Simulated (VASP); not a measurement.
Given:

Space group Pm-3m (No. 221); a = b = c = 4.225 Å, α = β = γ = 90.00°

```tsv
atom	site	symmetry	x	y	z
Ba	1a	m-3m	0.0000	0.0000	0.0000
Zr	1b	m-3m	0.5000	0.5000	0.5000
O	3c	4/mm.m	0.0000	0.5000	0.5000
```

Method: optB88-vdW, VASP's PBE PAW potentials (set 64) (plane waves; VASP). Settings: 520 eV cut-off, 5×5×5 Γ-centred mesh, Gaussian smearing of 0.050 eV, potentials Ba_sv Zr_sv O.

Task: Give the energy at these volumes per atom, relative to the lowest: 14.17, 14.62, 15.07, 15.52, 15.98 Å³.

Result: 30.7, 7.5, 0.0, 5.9, 23.0 meV/atom. A third-order Birch-Murnaghan fit gives B0 = 156 GPa and B0′ = 4.4.

Measured: bulk modulus 189 GPa (computed value off by -17.3 %), as given by M. Sepliarsky et al., Physical Review B (2023), arXiv:2212.03924; a 4.191 Å (computed value off by +0.8 %), as given by Evaestov et al., (2010), arXiv:1010.1170. The calculation is for a static lattice, while the measured bulk modulus, a hold thermal and zero-point effects. These normally expand and soften a crystal, so they don't explain why the computed cell is larger and softer than the measured one.

The compound is BaZrO3 in the cubic perovskite structure. It was relaxed first.
